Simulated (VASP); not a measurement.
# InPt3 (Pm-3m) in VASP: further runs

The runs below take InPt3 through single point, relaxation of the atoms, with r2SCAN.

All numbers are computed with VASP 6.6.1; they aren't measurements. Logs are shortened: lines on timing, memory, paths and dates and some standing lists are left out, and cuts for length are marked.

### 1 The cell of the first run

Symmetry: Pm-3m, No. 221, cubic system. The conventional cell has a = 4.016 Å, b = 4.016 Å, c = 4.016 Å, α = 90.00°, β = 90.00°, γ = 90.00°. Within 3.7 Å of In (site symmetry m-3m) lie 12 Pt at 2.84 Å. Pt (site symmetry 4/mmm) has 4 In at 2.84 Å and 8 Pt at 2.84 Å within 3.7 Å.

### 2 Single point, r2SCAN

POSCAR reads:

```
InPt3
1.0
    4.0155858200      0.0000000000      0.0000000000
    0.0000000000      4.0155858200      0.0000000000
    0.0000000000      0.0000000000      4.0155858200
In Pt
1 3
Direct
    0.0000000000      0.0000000000      0.0000000000
    0.5000000000      0.5000000000      0.0000000000
    0.0000000000      0.5000000000      0.5000000000
    0.5000000000      0.0000000000      0.5000000000
```

INCAR.step1 reads:

```
SYSTEM = InPt3
  PREC = Accurate
  ENCUT = 630
  ISMEAR = -1
  SIGMA = 0.1
  LREAL = .False.
  LASPH = .True.
  NELM = 120
  NBANDS = 42
  GGA = PE
  ALGO = Normal
  EDIFF = 1E-5
  LWAVE = .True.
  LCHARG = .False.
  GGA_COMPAT = .False.
```

INCAR.step2 reads:

```
SYSTEM = InPt3
  PREC = Accurate
  ENCUT = 630
  EDIFF = 1E-6
  ISMEAR = -1
  SIGMA = 0.1
  LREAL = .False.
  LASPH = .True.
  NELM = 120
  ALGO = Normal
  ISIF = 2
  LWAVE = .False.
  LCHARG = .False.
  METAGGA = R2SCAN
  LMIXTAU = .True.
  NBANDS = 42
  ISTART = 1
  GGA_COMPAT = .False.
```

KPOINTS reads:

```
Automatic mesh
0
Gamma
  8 8 8
  0 0 0
```

Potentials or basis: VASP PAW PBE potentials, release 64 (In_d, Pt_sv_GW).

On the command line:

```console
$ cat potpaw_PBE.64/In_d/POTCAR potpaw_PBE.64/Pt_sv_GW/POTCAR > POTCAR
$ cp INCAR.step1 INCAR
$ mpirun -np 1 vasp_std > vasp.out
$ cp INCAR.step2 INCAR
$ mpirun -np 1 vasp_std > vasp.out
```

OUTCAR:

```text
SYSTEM = InPt3
   PREC = Accurate
   ENCUT = 630
   EDIFF = 1E-6
   ISMEAR = -1
   LREAL = .False.
   LASPH = .True.
   NELM = 120
   ISIF = 2
   METAGGA = R2SCAN
   ISTART = 1

 ion  position               nearest neighbor table
   1  0.000  0.000  0.000-   2 2.84   3 2.84   4 2.84   3 2.84   4 2.84   2 2.84   3 2.84   3 2.84
                             2 2.84   4 2.84   4 2.84   2 2.84
   2  0.500  0.500  0.000-   1 2.84   3 2.84   4 2.84   3 2.84   4 2.84   1 2.84   4 2.84   4 2.84
                             1 2.84   3 2.84   3 2.84   1 2.84
   3  0.000  0.500  0.500-   1 2.84   2 2.84   4 2.84   1 2.84   2 2.84   1 2.84   4 2.84   1 2.84
                             2 2.84   4 2.84   2 2.84   4 2.84
   4  0.500  0.000  0.500-   1 2.84   2 2.84   3 2.84   1 2.84   2 2.84   2 2.84   3 2.84   2 2.84
                             1 2.84   3 2.84   1 2.84   3 2.84

  LATTYP: Found a simple cubic cell.
 ALAT       =     4.0155858200

  Lattice vectors:

 A1 = (   4.0155858200,   0.0000000000,   0.0000000000)
 A2 = (   0.0000000000,   4.0155858200,   0.0000000000)
 A3 = (   0.0000000000,   0.0000000000,   4.0155858200)

Analysis of symmetry for initial positions (statically):
=====================================================================
 Subroutine PRICEL returns:
 Original cell was already a primitive cell.

 Routine SETGRP: Setting up the symmetry group for a
 simple cubic supercell.

 Subroutine GETGRP returns: Found 48 space group operations
 (whereof 48 operations were pure point group operations)
 out of a pool of 48 trial point group operations.

The static configuration has the point symmetry O_h .

Analysis of symmetry for dynamics (positions and initial velocities):
=====================================================================
 Subroutine PRICEL returns:
 Original cell was already a primitive cell.

 Routine SETGRP: Setting up the symmetry group for a
 simple cubic supercell.

 Subroutine GETGRP returns: Found 48 space group operations
 (whereof 48 operations were pure point group operations)
 out of a pool of 48 trial point group operations.

The dynamic configuration has the point symmetry O_h .

 Subroutine INISYM returns: Found 48 space group operations
 (whereof 48 operations are pure point group operations),
 and found     1 'primitive' translations

----------------------------------------------------------------------------------------

                                     Primitive cell

  volume of cell :      64.7510

  direct lattice vectors                    reciprocal lattice vectors
     4.015585820  0.000000000  0.000000000     0.249029667  0.000000000  0.000000000
     0.000000000  4.015585820  0.000000000     0.000000000  0.249029667  0.000000000
     0.000000000  0.000000000  4.015585820     0.000000000  0.000000000  0.249029667

  length of vectors
     4.015585820  4.015585820  4.015585820     0.249029667  0.249029667  0.249029667

  position of ions in fractional coordinates (direct lattice)
     0.000000000  0.000000000  0.000000000
     0.500000000  0.500000000  0.000000000
     0.000000000  0.500000000  0.500000000
     0.500000000  0.000000000  0.500000000

  ion indices of the primitive-cell ions
   primitive index   ion index
                 1           1
                 2           2
                 3           3
                 4           4

----------------------------------------------------------------------------------------

 KPOINTS: Automatic mesh

Automatic generation of k-mesh.
 Grid dimensions read from file:
 generate k-points for:    8    8    8

 Generating k-lattice:

  Cartesian coordinates                     Fractional coordinates (reciprocal lattice)
     0.031128708  0.000000000  0.000000000     0.125000000  0.000000000  0.000000000
     0.000000000  0.031128708  0.000000000     0.000000000  0.125000000  0.000000000
     0.000000000  0.000000000  0.031128708     0.000000000  0.000000000  0.125000000

  Length of vectors
     0.031128708  0.031128708  0.031128708

  Shift w.r.t. Gamma in fractional coordinates (k-lattice)
     0.000000000  0.000000000  0.000000000

 Subroutine IBZKPT returns following result:
 ===========================================

 Found     35 irreducible k-points:

 Following reciprocal coordinates:
            Coordinates               Weight
  0.000000  0.000000  0.000000      1.000000
  0.125000  0.000000  0.000000      6.000000
  0.250000  0.000000  0.000000      6.000000
  0.375000  0.000000  0.000000      6.000000
  0.500000  0.000000  0.000000      3.000000
  0.125000  0.125000  0.000000     12.000000
[... 16 lines left out ...]
  0.375000  0.375000  0.125000     24.000000
  0.500000  0.375000  0.125000     24.000000
 [... further k-points ...]
   k-points           NKPTS =     35   k-points in BZ     NKDIM =     35   number of bands    NBANDS=     42
   number of dos      NEDOS =    301   number of ions     NIONS =      4
   total plane-waves  NPLWV =  46656
   dimension x,y,z NGX =    36 NGY =   36 NGZ =   36
   dimension x,y,z NGXF=    72 NGYF=   72 NGZF=   72
   ions per type =               1   3
   NGX,Y,Z   is equivalent  to a cutoff of  14.90, 14.90, 14.90 a.u.
   NGXF,Y,Z  is equivalent  to a cutoff of  29.81, 29.81, 29.81 a.u.
 SYSTEM =  InPt3
   PREC   = accura    normal or accurate (medium, high low for compatibility)
   ISTART =      1    job   : 0-new  1-cont  2-samecut
   ICHARG =      0    charge: 1-file 2-atom 10-const
   ISPIN  =      1    spin polarized calculation?
   LNONCOLLINEAR =      F non collinear calculations
   LSORBIT =      F    spin-orbit coupling
   LASPH  =      T    aspherical Exc in radial PAW
   ENCUT  =  630.0 eV  46.30 Ry    6.80 a.u.   8.22  8.22  8.22*2*pi/ulx,y,z
   NELM   =    120;   NELMIN=  2; NELMDL=  0     # of ELM steps
   EDIFF  = 0.1E-05   stopping-criterion for ELM
   LREAL  =      F    real-space projection
   EDIFFG = 0.1E-04   stopping-criterion for IOM
   NSW    =      0    number of steps for IOM
   IBRION =     -1    ionic relax: 0-MD 1-quasi-New 2-CG
   NFREE  =      0    steps in history (QN), initial steepest desc. (CG)
   ISIF   =      2    stress and relaxation
   ISYM   =      2    0-nonsym 1-usesym 2-fastsym
   POTIM  = 0.5000    time-step for ionic-motion
   TEBEG  =    0.0;   TEEND  =   0.0 temperature during run
   PSTRESS=    0.0 pullay stress
   NELECT =      67.0000    total number of electrons
   NUPDOWN=      -1.0000    fix difference up-down
   EMIN   =  10.00;   EMAX   =-10.00  energy-range for DOS
   EFERMI =   0.00;   METHOD = LEGACY
   ISMEAR =    -1;   SIGMA  =   0.10  broadening in eV -4-tet -1-fermi 0-gaus
   EFERMI_NEDOS =   21; number of points for ismear=-14 and -15
   IALGO  =     38    algorithm
   IMIX   =      4    mixing-type and parameters
     AMIX     =   0.40;   BMIX     =  1.00
     AMIX_MAG =   1.60;   BMIX_MAG =  1.00
  volume/ion in A,a.u.               =      16.19       109.24
  Fermi-wavevector in a.u.,A,eV,Ry     =   1.655837  3.129078 37.304391  2.741795
  Thomas-Fermi vector in A             =   2.743864
   LORBIT       =      0    0 simple, 1 ext, 2 COOP (PROOUT), +10 PAW based schemes
   METAGGA = R2SCAN    functional components
   LHFCALC =     F    Hartree Fock is set to
   AEXX    =    0.0000 exact exchange contribution
   IVDW    =     0    specifies the selected vdW correction
   LEPSILON=     F    determine dielectric tensor
   LRPA    =     F    only Hartree local field effects (RPA)
 non-spin polarized calculation
  energy-cutoff  :      630.00
  volume of cell :       64.75
 maximum number of plane-waves:      2360
 NGX is ok and might be reduce to    36
   NGX = 17   NGY = 17   NGZ = 17

 number of electron      67.0000005 magnetization

 Free energy of the ion-electron system (eV)
  ---------------------------------------------------
  ext. energy  EPLUGINS =         0.00000000
  ---------------------------------------------------
  free energy    TOTEN  =      -178.57150162 eV

  energy without entropy =     -178.48081193  energy(sigma->0) =     -178.52615678

 E-fermi :  10.2890     XC(G=0): -14.5062

 val. band max:       10.2888494690   @ k =   0.2500   0.2500   0.1250
 cond. band min:      10.3138142620   @ k =   0.3750   0.1250   0.1250
 fundamental gap:      0.0249647930
 Fermi energy:        10.2889657036

 k-point     1 :       0.0000    0.0000    0.0000
  band No.  band energies     occupation
      1     -90.0089      2.00000
      2     -89.9825      2.00000
      3     -89.9825      2.00000
      4     -43.7483      2.00000
      5     -43.7483      2.00000
      6     -43.7483      2.00000
[... 34 lines left out ...]
     41      20.0188      0.00000
     42      20.0188      0.00000

 k-point     2 :       0.1250    0.0000    0.0000
  band No.  band energies     occupation
      1     -90.0082      2.00000
      2     -89.9835      2.00000
      3     -89.9825      2.00000
      4     -43.7426      2.00000
      5     -43.7426      2.00000
      6     -43.7387      2.00000
[... 34 lines left out ...]
     41      20.0679      0.00000
     42      20.4964      0.00000

 k-point     3 :       0.2500    0.0000    0.0000
  band No.  band energies     occupation
      1     -90.0056      2.00000
      2     -89.9856      2.00000
      3     -89.9823      2.00000
      4     -43.7274      2.00000
      5     -43.7274      2.00000
      6     -43.7111      2.00000
[... 34 lines left out ...]
     41      19.9503      0.00000
     42      20.0728      0.00000

 k-point     4 :       0.3750    0.0000    0.0000
  band No.  band energies     occupation
      1     -90.0023      2.00000
      2     -89.9891      2.00000
      3     -89.9824      2.00000
      4     -43.7091      2.00000
      5     -43.7091      2.00000
      6     -43.6694      2.00000
[... 844 lines left out ...]
     41      21.3813      0.00000
     42      21.4852      0.00000

 k-point    23 :       0.3750    0.3750    0.1250
  band No.  band energies     occupation
      1     -89.9965      2.00000
      2     -89.9899      2.00000
      3     -89.9874      2.00000
      4     -43.7494      2.00000
      5     -43.6979      2.00000
      6     -43.6467      2.00000
[... 34 lines left out ...]
     41      20.9354      0.00000
     42      22.3795      0.00000

 k-point    24 :       0.5000    0.3750    0.1250
  band No.  band energies     occupation
      1     -89.9944      2.00000
      2     -89.9912      2.00000
      3     -89.9880      2.00000
      4     -43.7476      2.00000
      5     -43.7093      2.00000
      6     -43.6463      2.00000
[... 34 lines left out ...]
     41      20.4784      0.00000
     42      22.0843      0.00000

 [... further k-points ...]
[... 5 lines left out ...]
  --------------------------------------------------------------------------------------
  -------------------------------------------------------------------------------------
  Total       -0.1089905     -0.1089905     -0.1089905      0.0000000      0.0000000     -0.0000000
  in kB       -2.6968233     -2.6968233     -2.6968233      0.0000000      0.0000000     -0.0000000
  external PRESSURE =      -2.6968233 kB  Pullay stress =       0.0000000 kB

 VOLUME and BASIS-vectors are now :
 -----------------------------------------------------------------------------
  energy-cutoff  :      630.00
  volume of cell :       64.75
      direct lattice vectors                 reciprocal lattice vectors
     4.015585820  0.000000000  0.000000000     0.249029667  0.000000000  0.000000000
     0.000000000  4.015585820  0.000000000     0.000000000  0.249029667  0.000000000
     0.000000000  0.000000000  4.015585820     0.000000000  0.000000000  0.249029667

 POSITION                                       TOTAL-FORCE (eV/Angst)
 -----------------------------------------------------------------------------------
      0.00000      0.00000      0.00000         0.000000      0.000000      0.000000
      2.00779      2.00779      0.00000         0.000000      0.000000      0.000000
      0.00000      2.00779      2.00779         0.000000      0.000000      0.000000
      2.00779      0.00000      2.00779         0.000000      0.000000      0.000000
 -----------------------------------------------------------------------------------
    total drift:                                0.000000      0.000000      0.000000

  FREE ENERGIE OF THE ION-ELECTRON SYSTEM (eV)
  ---------------------------------------------------
  free  energy   TOTEN  =      -178.5715016206 eV

  energy  without entropy=     -178.4808119326  energy(sigma->0) =     -178.52615678
```

Wall time 8.5 min (1 thread of Intel Xeon Platinum 8259CL at 2.50GHz (Skylake/Cascade Lake), shared host); peak memory 0.29 GiB.

Results:

- Free energy: -178.5715 eV
- Pressure: -0.3 GPa
- Band gap on the k mesh: zero (an odd number of electrons rules out a gap without spin polarisation)

Caveat: the PAW data sets were made with another functional, which shifts forces and pressure a little; spin-orbit coupling is left out, which moves the levels of the heavy elements.

[end of part 1 of 2]

The gap in the log of VASP goes by the Fermi energy; the results here count the filled bands.